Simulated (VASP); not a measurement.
# TlF (I4/mmm) in VASP: a series of runs

The runs below take TlF through single point, with PBE.

Program: VASP 6.6.1. These are calculated values, not measurements. Logs are shortened: lines on timing, memory, paths and dates and some standing lists are left out, and cuts for length are marked.

## (1) The crystal as given

Symmetry: I4/mmm, No. 139, tetragonal system. Conventional cell: a = 3.804 Å, b = 3.804 Å, c = 6.120 Å, α = 90.00°, β = 90.00°, γ = 90.00°. Tl (site symmetry 4/mmm) has 6 F at 2.69 to 3.06 Å as nearest neighbours. F (site symmetry 4/mmm) has 6 Tl at 2.69 to 3.06 Å as nearest neighbours.

## (2) Single point, PBE

INCAR reads:

```
SYSTEM = TlF
ALGO = Fast ; EDIFF = 1E-7
ENCUT = 500 ; GGA = PE
ISIF = 2 ; ISMEAR = 0
LASPH = .True. ; LCHARG = .False.
LREAL = .False. ; LWAVE = .False.
NBANDS = 18 ; NELM = 60
PREC = Accurate ; SIGMA = 0.02
```

KPOINTS reads:

```
k-points
0
Gamma
  5 5 5
  0 0 0
```

POSCAR reads:

```
TlF
1.0
   -1.9020000000      1.9020000000      3.0600000000
    1.9020000000     -1.9020000000      3.0600000000
    1.9020000000      1.9020000000     -3.0600000000
Tl F
1 1
Direct
    0.0000000000      0.0000000000      0.0000000000
    0.5000000000      0.5000000000      0.0000000000
```

Potentials or basis: VASP PAW PBE potentials, release 64 (Tl_d_GW, F_GW).

The run is started by

```
$ cat potpaw_PBE.64/Tl_d_GW/POTCAR potpaw_PBE.64/F_GW/POTCAR > POTCAR
$ mpirun -np 1 vasp_std > vasp.out
```

OUTCAR:

```text
SYSTEM = TlF
   EDIFF = 1E-7
   ENCUT = 500
   GGA = PE
   ISIF = 2
   ISMEAR = 0
   LASPH = .True.
   LREAL = .False.
   NELM = 60
   PREC = Accurate

 ion  position               nearest neighbor table
   1  0.000  0.000  0.000-
   2  0.500  0.500  0.000-

  LATTYP: Found a body centered tetragonal cell.
 ALAT       =     3.8040000000
 C/A-ratio  =     1.6088328076

  Lattice vectors:

 A1 = (  -1.9020000000,   1.9020000000,   3.0600000000)
 A2 = (   1.9020000000,  -1.9020000000,   3.0600000000)
 A3 = (   1.9020000000,   1.9020000000,  -3.0600000000)

Analysis of symmetry for initial positions (statically):
=====================================================================
 Subroutine PRICEL returns:
 Original cell was already a primitive cell.

 Routine SETGRP: Setting up the symmetry group for a
 body centered tetragonal supercell.

 Subroutine GETGRP returns: Found 16 space group operations
 (whereof 16 operations were pure point group operations)
 out of a pool of 16 trial point group operations.

The static configuration has the point symmetry D_4h.

Analysis of symmetry for dynamics (positions and initial velocities):
=====================================================================
 Subroutine PRICEL returns:
 Original cell was already a primitive cell.

 Routine SETGRP: Setting up the symmetry group for a
 body centered tetragonal supercell.

 Subroutine GETGRP returns: Found 16 space group operations
 (whereof 16 operations were pure point group operations)
 out of a pool of 16 trial point group operations.

The dynamic configuration has the point symmetry D_4h.

 Subroutine INISYM returns: Found 16 space group operations
 (whereof 16 operations are pure point group operations),
 and found     1 'primitive' translations

----------------------------------------------------------------------------------------

                                     Primitive cell

  volume of cell :      44.2795

  direct lattice vectors                    reciprocal lattice vectors
    -1.902000000  1.902000000  3.060000000     0.000000000  0.262881178  0.163398693
     1.902000000 -1.902000000  3.060000000     0.262881178  0.000000000  0.163398693
     1.902000000  1.902000000 -3.060000000     0.262881178  0.262881178  0.000000000

  length of vectors
     4.074163472  4.074163472  4.074163472     0.309524872  0.309524872  0.371770127

  position of ions in fractional coordinates (direct lattice)
     0.000000000  0.000000000  0.000000000
     0.500000000  0.500000000  0.000000000

  ion indices of the primitive-cell ions
   primitive index   ion index
                 1           1
                 2           2

----------------------------------------------------------------------------------------

 KPOINTS: k-points

Automatic generation of k-mesh.
 Grid dimensions read from file:
 generate k-points for:    5    5    5

 Generating k-lattice:

  Cartesian coordinates                     Fractional coordinates (reciprocal lattice)
     0.000000000  0.052576236  0.032679739     0.200000000  0.000000000  0.000000000
     0.052576236  0.000000000  0.032679739     0.000000000  0.200000000  0.000000000
     0.052576236  0.052576236  0.000000000     0.000000000  0.000000000  0.200000000

  Length of vectors
     0.061904974  0.061904974  0.074354025

  Shift w.r.t. Gamma in fractional coordinates (k-lattice)
     0.000000000  0.000000000  0.000000000

 Subroutine IBZKPT returns following result:
 ===========================================

 Found     18 irreducible k-points:

 Following reciprocal coordinates:
            Coordinates               Weight
  0.000000  0.000000  0.000000      1.000000
  0.200000  0.000000 -0.000000      8.000000
  0.400000  0.000000 -0.000000      8.000000
  0.200000  0.200000 -0.000000      8.000000
  0.400000  0.200000 -0.000000     16.000000
 -0.400000  0.200000  0.000000     16.000000
[... 10 lines left out ...]
 -0.400000  0.400000  0.400000      4.000000
 -0.400000 -0.400000  0.400000      2.000000
   k-points           NKPTS =     18   k-points in BZ     NKDIM =     18   number of bands    NBANDS=     18
   number of dos      NEDOS =    301   number of ions     NIONS =      2
   total plane-waves  NPLWV =  27000
   dimension x,y,z NGX =    30 NGY =   30 NGZ =   30
   dimension x,y,z NGXF=    60 NGYF=   60 NGZF=   60
   ions per type =               1   1
   NGX,Y,Z   is equivalent  to a cutoff of  12.24, 12.24, 12.24 a.u.
   NGXF,Y,Z  is equivalent  to a cutoff of  24.48, 24.48, 24.48 a.u.
 SYSTEM =  TlF
   PREC   = accura    normal or accurate (medium, high low for compatibility)
   ISTART =      0    job   : 0-new  1-cont  2-samecut
   ICHARG =      2    charge: 1-file 2-atom 10-const
   ISPIN  =      1    spin polarized calculation?
   LNONCOLLINEAR =      F non collinear calculations
   LSORBIT =      F    spin-orbit coupling
   LASPH  =      T    aspherical Exc in radial PAW
   ENCUT  =  500.0 eV  36.75 Ry    6.06 a.u.   7.43  7.43  7.43*2*pi/ulx,y,z
   NELM   =     60;   NELMIN=  2; NELMDL= -5     # of ELM steps
   EDIFF  = 0.1E-06   stopping-criterion for ELM
   LREAL  =      F    real-space projection
   EDIFFG = 0.1E-05   stopping-criterion for IOM
   NSW    =      0    number of steps for IOM
   IBRION =     -1    ionic relax: 0-MD 1-quasi-New 2-CG
   NFREE  =      0    steps in history (QN), initial steepest desc. (CG)
   ISIF   =      2    stress and relaxation
   ISYM   =      2    0-nonsym 1-usesym 2-fastsym
   POTIM  = 0.5000    time-step for ionic-motion
   TEBEG  =    0.0;   TEEND  =   0.0 temperature during run
   PSTRESS=    0.0 pullay stress
   NELECT =      22.0000    total number of electrons
   NUPDOWN=      -1.0000    fix difference up-down
   EMIN   =  10.00;   EMAX   =-10.00  energy-range for DOS
   EFERMI =   0.00;   METHOD = LEGACY
   ISMEAR =     0;   SIGMA  =   0.02  broadening in eV -4-tet -1-fermi 0-gaus
   EFERMI_NEDOS =   21; number of points for ismear=-14 and -15
   IALGO  =     68    algorithm
   IMIX   =      4    mixing-type and parameters
     AMIX     =   0.40;   BMIX     =  1.00
     AMIX_MAG =   1.60;   BMIX_MAG =  1.00
  volume/ion in A,a.u.               =      22.14       149.41
  Fermi-wavevector in a.u.,A,eV,Ry     =   1.296627  2.450269 22.874664  1.681240
  Thomas-Fermi vector in A             =   2.428071
   LORBIT       =      0    0 simple, 1 ext, 2 COOP (PROOUT), +10 PAW based schemes
   GGA     = PE    functional components
   LHFCALC =     F    Hartree Fock is set to
   AEXX    =    0.0000 exact exchange contribution
   IVDW    =     0    specifies the selected vdW correction
   LEPSILON=     F    determine dielectric tensor
   LRPA    =     F    only Hartree local field effects (RPA)
 non-spin polarized calculation
 RMM-DIIS sequential band-by-band and
 Gauss-broadening in eV      SIGMA  =   0.02
  energy-cutoff  :      500.00
  volume of cell :       44.28
 maximum number of plane-waves:      1145
 NGX is ok and might be reduce to    30
   NGX = 15   NGY = 15   NGZ = 15

 number of electron      22.0000006 magnetization

 Free energy of the ion-electron system (eV)
  ---------------------------------------------------
  ext. energy  EPLUGINS =         0.00000000
  ---------------------------------------------------
  free energy    TOTEN  =        -7.40218662 eV

  energy without entropy =       -7.40218662  energy(sigma->0) =       -7.40218662

 E-fermi :   0.3937     XC(G=0):  -9.2112

 val. band max:        0.0995203017   @ k =  -0.2000   0.4000   0.2000
 cond. band min:       3.0989674527   @ k =   0.4000   0.0000  -0.0000
 fundamental gap:      2.9994471510
 Fermi energy:         0.3937054944

 k-point     1 :       0.0000    0.0000    0.0000
  band No.  band energies     occupation
      1    -124.5088      2.00000
      2     -20.7731      2.00000
      3      -9.2455      2.00000
      4      -9.1992      2.00000
      5      -9.1992      2.00000
      6      -9.1777      2.00000
[... 10 lines left out ...]
     17      13.3501      0.00000
     18      13.6030      0.00000

 k-point     2 :       0.2000    0.0000   -0.0000
  band No.  band energies     occupation
      1    -124.5088      2.00000
      2     -20.7487      2.00000
      3      -9.2373      2.00000
      4      -9.2222      2.00000
      5      -9.1778      2.00000
      6      -9.1475      2.00000
[... 10 lines left out ...]
     17      14.4688      0.00000
     18      14.7773      0.00000

 k-point     3 :       0.4000    0.0000   -0.0000
  band No.  band energies     occupation
      1    -124.5088      2.00000
      2     -20.7083      2.00000
      3      -9.2919      2.00000
      4      -9.2569      2.00000
      5      -9.2031      2.00000
      6      -9.0910      2.00000
[... 10 lines left out ...]
     17      15.5275      0.00000
     18      15.8231      0.00000

 k-point     4 :       0.2000    0.2000   -0.0000
  band No.  band energies     occupation
      1    -124.5088      2.00000
      2     -20.7265      2.00000
      3      -9.2249      2.00000
      4      -9.2026      2.00000
      5      -9.1795      2.00000
      6      -9.1500      2.00000
[... 249 lines left out ...]
      4      -9.1876      2.00000
      5      -9.1537      2.00000
      6      -9.1537      2.00000
[... 10 lines left out ...]
     17      16.0239      0.00000
     18      16.0874      0.00000

 k-point    17 :      -0.4000    0.4000    0.4000
  band No.  band energies     occupation
      1    -124.5087      2.00000
      2     -20.7144      2.00000
      3      -9.2714      2.00000
      4      -9.1395      2.00000
      5      -9.1127      2.00000
      6      -9.0724      2.00000
[... 10 lines left out ...]
     17      18.4235      0.00000
     18      18.5435      0.00000

 k-point    18 :      -0.4000   -0.4000    0.4000
  band No.  band energies     occupation
      1    -124.5088      2.00000
      2     -20.7304      2.00000
      3      -9.3024      2.00000
      4      -9.1523      2.00000
      5      -9.0757      2.00000
      6      -9.0757      2.00000
[... 10 lines left out ...]
     17      19.9594      0.00000
     18      20.0682      0.00000

------------------------ aborting loop because EDIFF is reached ----------------------------------------

  FORCE on cell =-STRESS in cart. coord.  units (eV):
  Direction    XX          YY          ZZ          XY          YZ          ZX
  --------------------------------------------------------------------------------------
  -------------------------------------------------------------------------------------
  Total        0.4305970      0.4305970     -0.7769943      0.0000000     -0.0000000      0.0000000
  in kB       15.5804200     15.5804200    -28.1142148      0.0000000     -0.0000000      0.0000000
  external PRESSURE =       1.0155417 kB  Pullay stress =       0.0000000 kB

 VOLUME and BASIS-vectors are now :
 -----------------------------------------------------------------------------
  energy-cutoff  :      500.00
  volume of cell :       44.28
      direct lattice vectors                 reciprocal lattice vectors
    -1.902000000  1.902000000  3.060000000     0.000000000  0.262881178  0.163398693
     1.902000000 -1.902000000  3.060000000     0.262881178  0.000000000  0.163398693
     1.902000000  1.902000000 -3.060000000     0.262881178  0.262881178  0.000000000

 POSITION                                       TOTAL-FORCE (eV/Angst)
 -----------------------------------------------------------------------------------
      0.00000      0.00000      0.00000        -0.000000      0.000000     -0.000000
      0.00000      0.00000      3.06000         0.000000     -0.000000      0.000000
 -----------------------------------------------------------------------------------
    total drift:                                0.000000     -0.000000      0.000000

  FREE ENERGIE OF THE ION-ELECTRON SYSTEM (eV)
  ---------------------------------------------------
  free  energy   TOTEN  =        -7.4021866211 eV

  energy  without entropy=       -7.4021866211  energy(sigma->0) =       -7.40218662
```

It took 13 s on 1 thread of Intel Xeon 6975P-C (Granite Rapids), shared host; peak memory 0.18 GiB.

Results:

```
Free energy            : -7.4022 eV
Band gap on the k mesh : 3.00 eV, indirect (least direct gap 3.04 eV)
```

Levels at points of the mesh, in eV from the valence-band top:
```csv
k point,band 7,band 8,band 9,band 10,band 11,band 12,band 13,band 14,band 15,band 16
"(0.00, 0.00, 0.00)",-9.12,-4.66,-2.48,-2.48,-2.21,8.79,10.41,10.41,12.53,13.08
```

Caveat: the k mesh is coarse (spacing up to 0.47 Å⁻¹), so the values aren't converged; the cutoff is under 1.25 times the usual one of these potentials, so pressure, stress and relaxed cells hold a basis-set (Pulay) error; spin-orbit coupling is left out, which as a rule narrows the gap of such compounds by several tenths of an eV; an odd mesh through Γ misses points on the zone boundary, where band edges often lie.

(Continued in part 2 of 2.)
